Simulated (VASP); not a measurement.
# La (P6_3/mmc) in VASP: single point with LDA

Aim: the single point of La with LDA.

Everything below comes from runs of VASP 6.6.1. Logs are shortened: lines on timing, memory, paths and dates and some standing lists are left out, and cuts for length are marked.

## 1. The cell of the first run

The structure is hexagonal, space group P6_3/mmc (No. 194). The conventional cell has a = 3.593 Å, b = 3.593 Å, c = 11.542 Å, α = 90.00°, β = 90.00°, γ = 120.00°. Within 4.7 Å of La (site symmetry -3m) lie 12 La at 3.55 to 3.59 Å. La (site symmetry -6m2) has 12 La at 3.55 to 3.59 Å within 4.7 Å.

## 2. Single point, LDA

Contents of INCAR:

```
SYSTEM = La
PREC = Accurate ; ENCUT = 520
EDIFF = 1E-6 ; ISMEAR = 0
SIGMA = 0.1 ; LREAL = .FALSE.
LASPH = .TRUE. ; NELM = 60
ALGO = Fast ; ISIF = 2
LWAVE = .FALSE. ; LCHARG = .FALSE.
NBANDS = 30
```

Contents of KPOINTS:

```
regular mesh
0
G
  12 12 4
  0 0 0
```

Contents of POSCAR:

```
La
1.0
    3.5925162808      0.0000000000      0.0000000000
   -1.7962581404      3.1112103627      0.0000000000
    0.0000000000      0.0000000000     11.5424414050
La
4
Direct
    0.0000000000      0.0000000000      0.0000000000
    0.0000000000      0.0000000000      0.5000000000
    0.3333333333      0.6666666667      0.7500000000
    0.6666666667      0.3333333333      0.2500000000
```

Potentials or basis: VASP PAW LDA potentials, release 64 (La).

Run with:

```
cat potpaw_LDA.64/La/POTCAR > POTCAR
mpirun -np 1 vasp_std > vasp.out
```

OUTCAR:

```text
SYSTEM = La
   PREC = Accurate
   ENCUT = 520
   EDIFF = 1E-6
   ISMEAR = 0
   LREAL = .FALSE.
   LASPH = .TRUE.
   NELM = 60
   ISIF = 2

 ion  position               nearest neighbor table
   1  0.000  0.000  0.000-   3 3.55   4 3.55   4 3.55   3 3.55   4 3.55   3 3.55
   2  0.000  0.000  0.500-   3 3.55   4 3.55   4 3.55   3 3.55   4 3.55   3 3.55
   3  0.333  0.667  0.750-   1 3.55   2 3.55   1 3.55   2 3.55   1 3.55   2 3.55
   4  0.667  0.333  0.250-   1 3.55   2 3.55   1 3.55   2 3.55   1 3.55   2 3.55

  LATTYP: Found a hexagonal cell.
 ALAT       =     3.5925162808
 C/A-ratio  =     3.2129127616

  Lattice vectors:

 A1 = (   3.5925162808,   0.0000000000,   0.0000000000)
 A2 = (  -1.7962581404,   3.1112103627,   0.0000000000)
 A3 = (   0.0000000000,   0.0000000000,  11.5424414050)

Analysis of symmetry for initial positions (statically):
=====================================================================
 Subroutine PRICEL returns:
 Original cell was already a primitive cell.

 Routine SETGRP: Setting up the symmetry group for a
 hexagonal supercell.

 Subroutine GETGRP returns: Found 24 space group operations
 (whereof 12 operations were pure point group operations)
 out of a pool of 24 trial point group operations.

The static configuration has the point symmetry D_3d.
 The point group associated with its full space group is D_6h.

Analysis of symmetry for dynamics (positions and initial velocities):
=====================================================================
 Subroutine PRICEL returns:
 Original cell was already a primitive cell.

 Routine SETGRP: Setting up the symmetry group for a
 hexagonal supercell.

 Subroutine GETGRP returns: Found 24 space group operations
 (whereof 12 operations were pure point group operations)
 out of a pool of 24 trial point group operations.

The dynamic configuration has the point symmetry D_3d.
 The point group associated with its full space group is D_6h.

 Subroutine INISYM returns: Found 24 space group operations
 (whereof 12 operations are pure point group operations),
 and found     1 'primitive' translations

----------------------------------------------------------------------------------------

                                     Primitive cell

  volume of cell :     129.0107

  direct lattice vectors                    reciprocal lattice vectors
     3.592516281  0.000000000  0.000000000     0.278356428  0.160709159  0.000000000
    -1.796258140  3.111210363  0.000000000     0.000000000  0.321418317  0.000000000
     0.000000000  0.000000000 11.542441405     0.000000000  0.000000000  0.086636784

  length of vectors
     3.592516281  3.592516281 11.542441405     0.321418317  0.321418317  0.086636784

  position of ions in fractional coordinates (direct lattice)
     0.000000000  0.000000000  0.000000000
     0.000000000  0.000000000  0.500000000
     0.333333333  0.666666667  0.750000000
     0.666666667  0.333333333  0.250000000

  ion indices of the primitive-cell ions
   primitive index   ion index
                 1           1
                 2           2
                 3           3
                 4           4

----------------------------------------------------------------------------------------

 KPOINTS: regular mesh

Automatic generation of k-mesh.
 Grid dimensions read from file:
 generate k-points for:   12   12    4

 Generating k-lattice:

  Cartesian coordinates                     Fractional coordinates (reciprocal lattice)
     0.023196369  0.013392430  0.000000000     0.083333333  0.000000000  0.000000000
     0.000000000  0.026784860  0.000000000     0.000000000  0.083333333  0.000000000
     0.000000000  0.000000000  0.021659196     0.000000000  0.000000000  0.250000000

  Length of vectors
     0.026784860  0.026784860  0.021659196

  Shift w.r.t. Gamma in fractional coordinates (k-lattice)
     0.000000000  0.000000000  0.000000000

 Subroutine IBZKPT returns following result:
 ===========================================

 Found     57 irreducible k-points:

 Following reciprocal coordinates:
            Coordinates               Weight
  0.000000  0.000000  0.000000      1.000000
  0.083333  0.000000  0.000000      6.000000
  0.166667  0.000000  0.000000      6.000000
  0.250000  0.000000  0.000000      6.000000
  0.333333  0.000000  0.000000      6.000000
  0.416667  0.000000  0.000000      6.000000
[... 16 lines left out ...]
  0.250000  0.000000  0.250000     12.000000
  0.333333  0.000000  0.250000     12.000000
 [... further k-points ...]
   k-points           NKPTS =     57   k-points in BZ     NKDIM =     57   number of bands    NBANDS=     30
   number of dos      NEDOS =    301   number of ions     NIONS =      4
   total plane-waves  NPLWV =  70560
   dimension x,y,z NGX =    28 NGY =   28 NGZ =   90
   dimension x,y,z NGXF=    56 NGYF=   56 NGZF=  180
   ions per type =               4
   NGX,Y,Z   is equivalent  to a cutoff of  12.96, 12.96, 12.96 a.u.
   NGXF,Y,Z  is equivalent  to a cutoff of  25.91, 25.91, 25.93 a.u.
 SYSTEM =  La
   PREC   = accura    normal or accurate (medium, high low for compatibility)
   ISTART =      0    job   : 0-new  1-cont  2-samecut
   ICHARG =      2    charge: 1-file 2-atom 10-const
   ISPIN  =      1    spin polarized calculation?
   LNONCOLLINEAR =      F non collinear calculations
   LSORBIT =      F    spin-orbit coupling
   LASPH  =      T    aspherical Exc in radial PAW
   ENCUT  =  520.0 eV  38.22 Ry    6.18 a.u.   6.68  6.68 21.46*2*pi/ulx,y,z
   NELM   =     60;   NELMIN=  2; NELMDL= -5     # of ELM steps
   EDIFF  = 0.1E-05   stopping-criterion for ELM
   LREAL  =      F    real-space projection
   EDIFFG = 0.1E-04   stopping-criterion for IOM
   NSW    =      0    number of steps for IOM
   IBRION =     -1    ionic relax: 0-MD 1-quasi-New 2-CG
   NFREE  =      0    steps in history (QN), initial steepest desc. (CG)
   ISIF   =      2    stress and relaxation
   ISYM   =      2    0-nonsym 1-usesym 2-fastsym
   POTIM  = 0.5000    time-step for ionic-motion
   TEBEG  =    0.0;   TEEND  =   0.0 temperature during run
   PSTRESS=    0.0 pullay stress
   NELECT =      44.0000    total number of electrons
   NUPDOWN=      -1.0000    fix difference up-down
   EMIN   =  10.00;   EMAX   =-10.00  energy-range for DOS
   EFERMI =   0.00;   METHOD = LEGACY
   ISMEAR =     0;   SIGMA  =   0.10  broadening in eV -4-tet -1-fermi 0-gaus
   EFERMI_NEDOS =   21; number of points for ismear=-14 and -15
   IALGO  =     68    algorithm
   IMIX   =      4    mixing-type and parameters
     AMIX     =   0.40;   BMIX     =  1.00
     AMIX_MAG =   1.60;   BMIX_MAG =  1.00
  volume/ion in A,a.u.               =      32.25       217.65
  Fermi-wavevector in a.u.,A,eV,Ry     =   1.143801  2.161470 17.800239  1.308281
  Thomas-Fermi vector in A             =   2.280495
   LORBIT       =      0    0 simple, 1 ext, 2 COOP (PROOUT), +10 PAW based schemes
   GGA     = CA    functional components
   LHFCALC =     F    Hartree Fock is set to
   AEXX    =    0.0000 exact exchange contribution
   IVDW    =     0    specifies the selected vdW correction
   LEPSILON=     F    determine dielectric tensor
   LRPA    =     F    only Hartree local field effects (RPA)
 non-spin polarized calculation
 RMM-DIIS sequential band-by-band and
 Gauss-broadening in eV      SIGMA  =   0.10
  energy-cutoff  :      520.00
  volume of cell :      129.01
 maximum number of plane-waves:      3523
 NGX is ok and might be reduce to    28
   NGX = 13   NGY = 13   NGZ = 43

 number of electron      44.0000002 magnetization

 Free energy of the ion-electron system (eV)
  ---------------------------------------------------
  ext. energy  EPLUGINS =         0.00000000
  ---------------------------------------------------
  free energy    TOTEN  =       -22.34520957 eV

  energy without entropy =      -22.31221201  energy(sigma->0) =      -22.32871079

 E-fermi :   9.1283     XC(G=0): -10.3497

 val. band max:        9.1243607876   @ k =   0.2500   0.2500   0.2500
 cond. band min:       9.1345412334   @ k =   0.2500   0.2500   0.5000
 fundamental gap:      0.0101804457
 Fermi energy:         9.1282851368

 k-point     1 :       0.0000    0.0000    0.0000
  band No.  band energies     occupation
      1     -23.5245      2.00000
      2     -23.3529      2.00000
      3     -23.3429      2.00000
      4     -23.1610      2.00000
      5      -8.2674      2.00000
      6      -7.2879      2.00000
[... 22 lines left out ...]
     29      10.7244      0.00000
     30      10.8967      0.00000

 k-point     2 :       0.0833    0.0000    0.0000
  band No.  band energies     occupation
      1     -23.5056      2.00000
      2     -23.3387      2.00000
      3     -23.3287      2.00000
      4     -23.1522      2.00000
      5      -8.2255      2.00000
      6      -7.3014      2.00000
[... 22 lines left out ...]
     29      10.8987      0.00000
     30      10.9308      0.00000

 k-point     3 :       0.1667    0.0000    0.0000
  band No.  band energies     occupation
      1     -23.4524      2.00000
      2     -23.2997      2.00000
      3     -23.2897      2.00000
      4     -23.1290      2.00000
      5      -8.1050      2.00000
      6      -7.3720      2.00000
[... 22 lines left out ...]
     29      10.6969      0.00000
     30      10.8088      0.00000

 k-point     4 :       0.2500    0.0000    0.0000
  band No.  band energies     occupation
      1     -23.3754      2.00000
      2     -23.2455      2.00000
      3     -23.2354      2.00000
      4     -23.1001      2.00000
      5      -7.9278      2.00000
      6      -7.5853      2.00000
[... 616 lines left out ...]
     29      10.7159      0.00000
     30      10.7914      0.00000

 k-point    23 :       0.2500    0.0000    0.2500
  band No.  band energies     occupation
      1     -23.3654      2.00000
      2     -23.2929      2.00000
      3     -23.1872      2.00000
      4     -23.1110      2.00000
      5      -7.9025      2.00000
      6      -7.7097      2.00000
[... 22 lines left out ...]
     29      10.7503      0.00000
     30      10.8083      0.00000

 k-point    24 :       0.3333    0.0000    0.2500
  band No.  band energies     occupation
      1     -23.2829      2.00000
      2     -23.2263      2.00000
      3     -23.1439      2.00000
      4     -23.0852      2.00000
      5      -7.9176      2.00000
      6      -7.7853      2.00000
[... 22 lines left out ...]
     29      10.7921      0.00000
     30      11.0043      0.00000

 [... further k-points ...]

------------------------ aborting loop because EDIFF is reached ----------------------------------------

  FORCE on cell =-STRESS in cart. coord.  units (eV):
  Direction    XX          YY          ZZ          XY          YZ          ZX
  --------------------------------------------------------------------------------------
  -------------------------------------------------------------------------------------
  Total       -0.0565846     -0.0565846     -0.0642436      0.0000000      0.0000000      0.0000000
  in kB       -0.7027217     -0.7027217     -0.7978384      0.0000000      0.0000000      0.0000000
  external PRESSURE =      -0.7344273 kB  Pullay stress =       0.0000000 kB

 VOLUME and BASIS-vectors are now :
 -----------------------------------------------------------------------------
  energy-cutoff  :      520.00
  volume of cell :      129.01
      direct lattice vectors                 reciprocal lattice vectors
     3.592516281  0.000000000  0.000000000     0.278356428  0.160709159  0.000000000
    -1.796258140  3.111210363  0.000000000     0.000000000  0.321418317  0.000000000
     0.000000000  0.000000000 11.542441405     0.000000000  0.000000000  0.086636784

 POSITION                                       TOTAL-FORCE (eV/Angst)
 -----------------------------------------------------------------------------------
      0.00000      0.00000      0.00000        -0.000000      0.000000      0.000000
      0.00000      0.00000      5.77122        -0.000000      0.000000      0.000000
     -0.00000      2.07414      8.65683         0.000000     -0.000000      0.000000
      1.79626      1.03707      2.88561        -0.000000      0.000000     -0.000000
 -----------------------------------------------------------------------------------
    total drift:                               -0.000000      0.000000      0.000000

  FREE ENERGIE OF THE ION-ELECTRON SYSTEM (eV)
  ---------------------------------------------------
  free  energy   TOTEN  =       -22.3452095658 eV

  energy  without entropy=      -22.3122120095  energy(sigma->0) =      -22.32871079
```

It took 11 min on 1 thread of Intel Xeon 6975P-C (Granite Rapids), shared host; peak memory 0.32 GiB.

What came out:

```
Free energy            : -22.3452 eV
Pressure               : -0.1 GPa
Band gap on the k mesh : zero (bands 22 and 23 overlap by 1.21 eV)
```

Caveat: spin-orbit coupling is left out, which moves the levels of the heavy elements.
